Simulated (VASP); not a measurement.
# CaC2 (I4/mmm) in VASP: notebook

Runs on CaC2. Level: PBEsol. Tasks: relaxation of shape and atoms at fixed volume, relaxation of cell and atoms.

Everything below comes from runs of VASP 6.6.1. Logs are shortened: lines on timing, memory, paths and dates and some standing lists are left out, and cuts for length are marked.

## 1. The cell of the first run

Symmetry: I4/mmm, No. 139, tetragonal system. Conventional cell: a = 3.781 Å, b = 3.781 Å, c = 6.274 Å, α = 90.00°, β = 90.00°, γ = 90.00°. Within 3.3 Å of Ca (site symmetry 4/mmm) lie 10 C at 2.51 to 2.75 Å. C (site symmetry 4mm) has 1 C at 1.25 Å within 1.7 Å.

## 2. Relaxation of shape and atoms at fixed volume, PBEsol (14.95 Å³/atom)

Input file INCAR:

```
SYSTEM = CaC2
ALGO     = Normal         ! electronic algorithm
EDIFF    = 1E-6           ! SCF threshold, eV
EDIFFG   = -0.01          ! ionic threshold
ENCUT    = 600            ! plane-wave cutoff, eV
GGA      = PS             ! functional
IBRION   = 2              ! ionic algorithm
ISIF     = 4              ! what is computed and relaxed
ISMEAR   = 0              ! smearing method
LASPH    = .TRUE.         ! aspherical terms in the spheres
LCHARG   = .FALSE.        ! write CHGCAR
LREAL    = .FALSE.        ! projectors in reciprocal space
LWAVE    = .FALSE.        ! write WAVECAR
NELM     = 100            ! most SCF steps
NSW      = 50             ! ionic steps
PREC     = Accurate       ! precision mode
SIGMA    = 0.02           ! smearing width, eV
```

Input file KPOINTS:

```
k-points
0
G
  10 10 10
  0 0 0
```

Input file POSCAR:

```
CaC2
1.0
   -1.8907086683      1.8907086683      3.1371404985
    1.8907086683     -1.8907086683      3.1371404985
    1.8907086683      1.8907086683     -3.1371404985
Ca C
1 2
Direct
    0.0000000000      0.0000000000      0.0000000000
    0.5993663056      0.5993663056      0.0000000000
    0.4006336944      0.4006336944      0.0000000000
```

Potentials or basis: VASP PAW PBE potentials, release 64 (Ca_sv, C).

Started as:

```console
> cat potpaw_PBE.64/Ca_sv/POTCAR potpaw_PBE.64/C/POTCAR > POTCAR
> mpirun -np 1 vasp_std > vasp.out
```

OUTCAR:

```text
SYSTEM = CaC2
   EDIFF = 1E-6
   EDIFFG = -0.01
   ENCUT = 600
   GGA = PS
   IBRION = 2
   ISIF = 4
   ISMEAR = 0
   LASPH = .TRUE.
   LREAL = .FALSE.
   NELM = 100
   NSW = 50
   PREC = Accurate

 ion  position               nearest neighbor table
   1  0.000  0.000  0.000-   2 2.51   3 2.51
   2  0.599  0.599  0.000-   3 1.25   1 2.51
   3  0.401  0.401  0.000-   2 1.25   1 2.51

  LATTYP: Found a body centered tetragonal cell.
 ALAT       =     3.7814173366
 C/A-ratio  =     1.6592405541

  Lattice vectors:

 A1 = (  -1.8907086683,   1.8907086683,   3.1371404985)
 A2 = (   1.8907086683,  -1.8907086683,   3.1371404985)
 A3 = (   1.8907086683,   1.8907086683,  -3.1371404985)

Analysis of symmetry for initial positions (statically):
=====================================================================
 Subroutine PRICEL returns:
 Original cell was already a primitive cell.

 Routine SETGRP: Setting up the symmetry group for a
 body centered tetragonal supercell.

 Subroutine GETGRP returns: Found 16 space group operations
 (whereof 16 operations were pure point group operations)
 out of a pool of 16 trial point group operations.

The static configuration has the point symmetry D_4h.

Analysis of symmetry for dynamics (positions and initial velocities):
=====================================================================
 Subroutine PRICEL returns:
 Original cell was already a primitive cell.

 Routine SETGRP: Setting up the symmetry group for a
 body centered tetragonal supercell.

 Subroutine GETGRP returns: Found 16 space group operations
 (whereof 16 operations were pure point group operations)
 out of a pool of 16 trial point group operations.

The dynamic configuration has the point symmetry D_4h.

 Subroutine INISYM returns: Found 16 space group operations
 (whereof 16 operations are pure point group operations),
 and found     1 'primitive' translations

----------------------------------------------------------------------------------------

                                     Primitive cell

  volume of cell :      44.8583

  direct lattice vectors                    reciprocal lattice vectors
    -1.890708668  1.890708668  3.137140498     0.000000000  0.264451107  0.159380812
     1.890708668 -1.890708668  3.137140498     0.264451107  0.000000000  0.159380812
     1.890708668  1.890708668 -3.137140498     0.264451107  0.264451107  0.000000000

  length of vectors
     4.122039428  4.122039428  4.122039428     0.308766305  0.308766305  0.373990342

  position of ions in fractional coordinates (direct lattice)
     0.000000000  0.000000000  0.000000000
     0.599366306  0.599366306  0.000000000
     0.400633694  0.400633694  0.000000000

  ion indices of the primitive-cell ions
   primitive index   ion index
                 1           1
                 2           2
                 3           3

----------------------------------------------------------------------------------------

 KPOINTS: k-points

Automatic generation of k-mesh.
 Grid dimensions read from file:
 generate k-points for:   10   10   10

 Generating k-lattice:

  Cartesian coordinates                     Fractional coordinates (reciprocal lattice)
     0.000000000  0.026445111  0.015938081     0.100000000 -0.000000000  0.000000000
     0.026445111  0.000000000  0.015938081    -0.000000000  0.100000000  0.000000000
     0.026445111  0.026445111  0.000000000     0.000000000  0.000000000  0.100000000

  Length of vectors
     0.030876631  0.030876631  0.037399034

  Shift w.r.t. Gamma in fractional coordinates (k-lattice)
     0.000000000  0.000000000  0.000000000

 Subroutine IBZKPT returns following result:
 ===========================================

 Found    102 irreducible k-points:

 Following reciprocal coordinates:
            Coordinates               Weight
  0.000000  0.000000  0.000000      1.000000
  0.100000 -0.000000  0.000000      8.000000
  0.200000 -0.000000  0.000000      8.000000
  0.300000  0.000000  0.000000      8.000000
  0.400000  0.000000  0.000000      8.000000
  0.500000 -0.000000  0.000000      4.000000
[... 16 lines left out ...]
  0.300000  0.300000  0.000000      8.000000
  0.400000  0.300000  0.000000     16.000000
 [... further k-points ...]
   k-points           NKPTS =    102   k-points in BZ     NKDIM =    102   number of bands    NBANDS=     13
   number of dos      NEDOS =    301   number of ions     NIONS =      3
   total plane-waves  NPLWV =  46656
   dimension x,y,z NGX =    36 NGY =   36 NGZ =   36
   dimension x,y,z NGXF=    72 NGYF=   72 NGZF=   72
   ions per type =               1   2
   NGX,Y,Z   is equivalent  to a cutoff of  14.52, 14.52, 14.52 a.u.
   NGXF,Y,Z  is equivalent  to a cutoff of  29.04, 29.04, 29.04 a.u.
 SYSTEM =  CaC2
   PREC   = accura    normal or accurate (medium, high low for compatibility)
   ISTART =      0    job   : 0-new  1-cont  2-samecut
   ICHARG =      2    charge: 1-file 2-atom 10-const
   ISPIN  =      1    spin polarized calculation?
   LNONCOLLINEAR =      F non collinear calculations
   LSORBIT =      F    spin-orbit coupling
   LASPH  =      T    aspherical Exc in radial PAW
   ENCUT  =  600.0 eV  44.10 Ry    6.64 a.u.   8.23  8.23  8.23*2*pi/ulx,y,z
   NELM   =    100;   NELMIN=  2; NELMDL= -5     # of ELM steps
   EDIFF  = 0.1E-05   stopping-criterion for ELM
   LREAL  =      F    real-space projection
   EDIFFG = -.1E-01   stopping-criterion for IOM
   NSW    =     50    number of steps for IOM
   IBRION =      2    ionic relax: 0-MD 1-quasi-New 2-CG
   NFREE  =      1    steps in history (QN), initial steepest desc. (CG)
   ISIF   =      4    stress and relaxation
   ISYM   =      2    0-nonsym 1-usesym 2-fastsym
   POTIM  = 0.5000    time-step for ionic-motion
   TEBEG  =    0.0;   TEEND  =   0.0 temperature during run
   PSTRESS=    0.0 pullay stress
   NELECT =      18.0000    total number of electrons
   NUPDOWN=      -1.0000    fix difference up-down
   EMIN   =  10.00;   EMAX   =-10.00  energy-range for DOS
   EFERMI =   0.00;   METHOD = LEGACY
   ISMEAR =     0;   SIGMA  =   0.02  broadening in eV -4-tet -1-fermi 0-gaus
   EFERMI_NEDOS =   21; number of points for ismear=-14 and -15
   IALGO  =     38    algorithm
   IMIX   =      4    mixing-type and parameters
     AMIX     =   0.40;   BMIX     =  1.00
     AMIX_MAG =   1.60;   BMIX_MAG =  1.00
  volume/ion in A,a.u.               =      14.95       100.91
  Fermi-wavevector in a.u.,A,eV,Ry     =   1.207493  2.281831 19.837828  1.458039
  Thomas-Fermi vector in A             =   2.343129
   LORBIT       =      0    0 simple, 1 ext, 2 COOP (PROOUT), +10 PAW based schemes
   GGA     = PS    functional components
   LHFCALC =     F    Hartree Fock is set to
   AEXX    =    0.0000 exact exchange contribution
   IVDW    =     0    specifies the selected vdW correction
   LEPSILON=     F    determine dielectric tensor
   LRPA    =     F    only Hartree local field effects (RPA)
 conjugate gradient relaxation of ions
 non-spin polarized calculation
 Gauss-broadening in eV      SIGMA  =   0.02
  energy-cutoff  :      600.00
  volume of cell :       44.86
 maximum number of plane-waves:      1517
 NGX is ok and might be reduce to    36
   NGX = 17   NGY = 17   NGZ = 17

--------------------------------------- Ionic step        1  -------------------------------------------

 number of electron      17.9999999 magnetization

 Free energy of the ion-electron system (eV)
  ---------------------------------------------------
  ext. energy  EPLUGINS =         0.00000000
  ---------------------------------------------------
  free energy    TOTEN  =       -21.16755207 eV

  energy without entropy =      -21.16755207  energy(sigma->0) =      -21.16755207

------------------------ aborting loop because EDIFF is reached ----------------------------------------

  FORCE on cell =-STRESS in cart. coord.  units (eV):
  Direction    XX          YY          ZZ          XY          YZ          ZX
  --------------------------------------------------------------------------------------
  -------------------------------------------------------------------------------------
  Total        0.4891458      0.4891458      2.0605653      0.0000000     -0.0000000      0.0000000
  in kB       17.4705173     17.4705173     73.5959244      0.0000000     -0.0000000      0.0000000
  external PRESSURE =      36.1789863 kB  Pullay stress =       0.0000000 kB
[... 207 lines left out ...]
  energy  without entropy=      -21.1748485373  energy(sigma->0) =      -21.17484854

--------------------------------------- Ionic step        7  -------------------------------------------

 number of electron      17.9999999 magnetization

 Free energy of the ion-electron system (eV)
  ---------------------------------------------------
  ext. energy  EPLUGINS =         0.00000000
  ---------------------------------------------------
  free energy    TOTEN  =       -21.17489884 eV

  energy without entropy =      -21.17489884  energy(sigma->0) =      -21.17489884

 E-fermi :   1.9432     XC(G=0):  -9.9032

 val. band max:        1.8174605218   @ k =  -0.4000  -0.4000   0.4000
 cond. band min:       2.7211319132   @ k =   0.5000   0.5000   0.0000
 fundamental gap:      0.9036713914
 Fermi energy:         1.9431882144

 k-point     1 :       0.0000    0.0000    0.0000
  band No.  band energies     occupation
      1     -36.7123      2.00000
      2     -17.8160      2.00000
      3     -17.8160      2.00000
      4     -17.6982      2.00000
      5     -11.2275      2.00000
      6      -1.0969      2.00000
      7      -0.4071      2.00000
      8       0.8359      2.00000
      9       0.8359      2.00000
     10       4.8294      0.00000
     11       4.8294      0.00000
     12       6.1163      0.00000
     13       7.2247      0.00000
[... 353 lines left out ...]
 k-point    24 :       0.4000    0.3000    0.0000
  band No.  band energies     occupation
      1     -36.6912      2.00000
      2     -17.9691      2.00000
      3     -17.9122      2.00000
      4     -17.7527      2.00000
      5     -10.7530      2.00000
      6      -2.1458      2.00000
      7      -0.7777      2.00000
      8      -0.3178      2.00000
      9       1.1475      2.00000
     10       4.7349      0.00000
     11       6.5727      0.00000
     12       8.6339      0.00000
     13       9.0069      0.00000

 [... further k-points ...]

------------------------ aborting loop because EDIFF is reached ----------------------------------------

  FORCE on cell =-STRESS in cart. coord.  units (eV):
  Direction    XX          YY          ZZ          XY          YZ          ZX
  --------------------------------------------------------------------------------------
  -------------------------------------------------------------------------------------
  Total        0.5859773      0.5859773      0.5925844      0.0000000     -0.0000000      0.0000000
  in kB       20.9289875     20.9289875     21.1649691      0.0000000     -0.0000000      0.0000000
  external PRESSURE =      21.0076480 kB  Pullay stress =       0.0000000 kB
[... 18 lines left out ...]
  FREE ENERGIE OF THE ION-ELECTRON SYSTEM (eV)
  ---------------------------------------------------
  free  energy   TOTEN  =       -21.1748988400 eV

  energy  without entropy=      -21.1748988400  energy(sigma->0) =      -21.17489884

 reached required accuracy - stopping structural energy minimisation
```

Run time: 4.9 min. Hardware: 1 thread of AMD EPYC 7R13 (Zen 3), shared host; peak memory 0.23 GiB.

What came out:

```
Free energy                  : -21.1749 eV
Energy gained by relaxing    : 2.4 meV/atom
Ionic steps                  : 7
Pressure after relaxing      : 2.1 GPa
Largest force after relaxing : 0.003 eV/Å
Band gap on the k mesh       : 0.90 eV (least direct gap 2.07 eV)
```

Forces on the atoms (eV/Å):
```
Ca   0.000  0.000  0.000
C    0.000  0.000 -0.003
C    0.000  0.000  0.003
```

The path:
```csv
step,energy change (eV),largest force (eV/Å),pressure (GPa),volume (Å³)
1,0.0000,1.0113,3.62,44.86
2,0.3444,5.8696,-6.42,44.86
3,-0.0068,0.1490,2.03,44.86
4,-0.0069,0.0569,2.17,44.86
5,-0.0069,0.0381,2.20,44.86
6,-0.0073,0.0132,2.12,44.86
7,-0.0073,0.0031,2.10,44.86
```

Final structure:
```
Ca C
1.0
    -1.88625    1.88625    3.15200
     1.88625   -1.88625    3.15200
     1.88625    1.88625   -3.15200
Ca C
1 2
Direct
  0.00000 0.00000 0.00000
  0.59995 0.59995 0.00000
  0.40005 0.40005 0.00000
```

Caveat: the PAW data sets were made with another functional, which shifts forces and pressure a little.

## 3. Relaxation of shape and atoms at fixed volume, PBEsol (15.88 Å³/atom)

This run uses another cell than the first one, of 15.88 Å³/atom.

Input file INCAR:

```
SYSTEM = CaC2
PREC = Accurate ; ENCUT = 600
EDIFF = 1E-6 ; ISMEAR = 0
SIGMA = 0.02 ; LREAL = .FALSE.
LASPH = .TRUE. ; NELM = 60
ALGO = Normal ; ISIF = 4
LWAVE = .FALSE. ; LCHARG = .FALSE.
GGA = PS ; IBRION = 2
NSW = 50 ; EDIFFG = -0.01
```

Input file KPOINTS:

```
regular mesh
0
G
  10 10 10
  0 0 0
```

Input file POSCAR:

```
CaC2
1.0
   -1.9289150968      1.9289150968      3.2005341539
    1.9289150968     -1.9289150968      3.2005341539
    1.9289150968      1.9289150968     -3.2005341539
Ca C
1 2
Direct
    0.0000000000      0.0000000000      0.0000000000
    0.5993663056      0.5993663056      0.0000000000
    0.4006336944      0.4006336944      0.0000000000
```

Potentials or basis: VASP PAW PBE potentials, release 64 (Ca_sv, C).

Started as:

```console
> cat potpaw_PBE.64/Ca_sv/POTCAR potpaw_PBE.64/C/POTCAR > POTCAR
> mpirun -np 1 vasp_std > vasp.out
```

OUTCAR:

```text
SYSTEM = CaC2
   PREC = Accurate
   ENCUT = 600
   EDIFF = 1E-6
   ISMEAR = 0
   LREAL = .FALSE.
   LASPH = .TRUE.
   NELM = 60
   ISIF = 4
   GGA = PS
   IBRION = 2
   NSW = 50
   EDIFFG = -0.01

 ion  position               nearest neighbor table
   1  0.000  0.000  0.000-   2 2.56   3 2.56
   2  0.599  0.599  0.000-   3 1.27   1 2.56
   3  0.401  0.401  0.000-   2 1.27   1 2.56

  LATTYP: Found a body centered tetragonal cell.
 ALAT       =     3.8578301936
 C/A-ratio  =     1.6592405540

  Lattice vectors:

 A1 = (  -1.9289150968,   1.9289150968,   3.2005341539)
 A2 = (   1.9289150968,  -1.9289150968,   3.2005341539)
 A3 = (   1.9289150968,   1.9289150968,  -3.2005341539)

Analysis of symmetry for initial positions (statically):
[... 422 lines left out ...]
      5     -11.4133      2.00000
      6      -1.3019      2.00000
      7      -0.8053      2.00000
      8       0.4865      2.00000
      9       0.4865      2.00000
     10       4.5418      0.00000
     11       4.5418      0.00000
     12       5.7727      0.00000
     13       6.5858      0.00000
[... 354 lines left out ...]
  band No.  band energies     occupation
      1     -37.2837      2.00000
      2     -18.5102      2.00000
      3     -18.4687      2.00000
      4     -18.3178      2.00000
      5     -11.0067      2.00000
      6      -2.3917      2.00000
      7      -1.0322      2.00000
      8      -0.5796      2.00000
      9       0.8106      2.00000
     10       4.4548      0.00000
     11       6.2676      0.00000
     12       8.0171      0.00000
     13       8.3179      0.00000

 [... further k-points ...]

------------------------ aborting loop because EDIFF is reached ----------------------------------------

  FORCE on cell =-STRESS in cart. coord.  units (eV):
  Direction    XX          YY          ZZ          XY          YZ          ZX
  --------------------------------------------------------------------------------------
  -------------------------------------------------------------------------------------
  Total       -0.4454372     -0.4454372     -0.4358369      0.0000000      0.0000000      0.0000000
  in kB      -14.9826397    -14.9826397    -14.6597286      0.0000000      0.0000000      0.0000000
  external PRESSURE =     -14.8750027 kB  Pullay stress =       0.0000000 kB
[... 18 lines left out ...]
  FREE ENERGIE OF THE ION-ELECTRON SYSTEM (eV)
  ---------------------------------------------------
  free  energy   TOTEN  =       -21.1807988152 eV

  energy  without entropy=      -21.1807988152  energy(sigma->0) =      -21.18079882

 reached required accuracy - stopping structural energy minimisation
```

OSZICAR:

```text
N       E                     dE             d eps       ncg     rms          rms(c)
DAV:   1     0.132258405366E+03    0.13226E+03   -0.97885E+03  2652   0.146E+03
DAV:   2    -0.150930698441E+02   -0.14735E+03   -0.14278E+03  3085   0.328E+02
DAV:   3    -0.231324377938E+02   -0.80394E+01   -0.79528E+01  3551   0.737E+01
[... 49 lines left out ...]
       N       E                     dE             d eps       ncg     rms          rms(c)
DAV:   1    -0.211809735728E+02   -0.22088E-03   -0.13904E-02  2662   0.109E+00    0.671E-02
DAV:   2    -0.211808594526E+02    0.11412E-03   -0.20537E-04  3567   0.140E-01    0.384E-02
DAV:   3    -0.211807989010E+02    0.60552E-04   -0.11585E-04  3342   0.899E-02    0.424E-03
DAV:   4    -0.211807988152E+02    0.85766E-07   -0.33572E-06  3432   0.177E-02
   7 F= -.21180799E+02 E0= -.21180799E+02  d E =-.285109E-03
```

Run time: 5 min. Hardware: 1 thread of AMD EPYC 7R13 (Zen 3), shared host; peak memory 0.23 GiB.

What came out:

| Item | Value |
| --- | --- |
| Free energy | -21.1808 eV |
| Energy gained by relaxing | 1.3 meV/atom |
| Ionic steps | 7 |
| Pressure after relaxing | -1.5 GPa |
| Largest force after relaxing | 0.008 eV/Å |
| Band gap on the k mesh | 1.17 eV (least direct gap 2.24 eV) |

Forces on the atoms (eV/Å):
```
Ca   0.000  0.000  0.000
C    0.000  0.000  0.008
C    0.000  0.000 -0.008
```

Step by step:
```
step  energy change (eV)  largest force (eV/Å)  pressure (GPa)  volume (Å³)
   1              0.0000                0.6763           -2.49        47.63
   2              0.2092                6.5322            6.55        47.63
   3             -0.0035                0.0013           -1.60        47.63
   4             -0.0035                0.0250           -1.57        47.63
   5             -0.0035                0.0380           -1.54        47.63
   6             -0.0038                0.0210           -1.52        47.63
   7             -0.0038                0.0079           -1.49        47.63
```

Final structure:
```yaml
crystal:
  lattice:
    - [-1.93307, 1.93307, 3.18680]
    - [1.93307, -1.93307, 3.18680]
    - [1.93307, 1.93307, -3.18680]
  atoms:
    - { symbol: Ca, position: [0.00000, 0.00000, 0.00000] }
    - { symbol: C, position: [0.59903, 0.59903, 0.00000] }
    - { symbol: C, position: [0.40097, 0.40097, 0.00000] }
```

Caveat: the PAW data sets were made with another functional, which shifts forces and pressure a little.

[end of part 1 of 2]
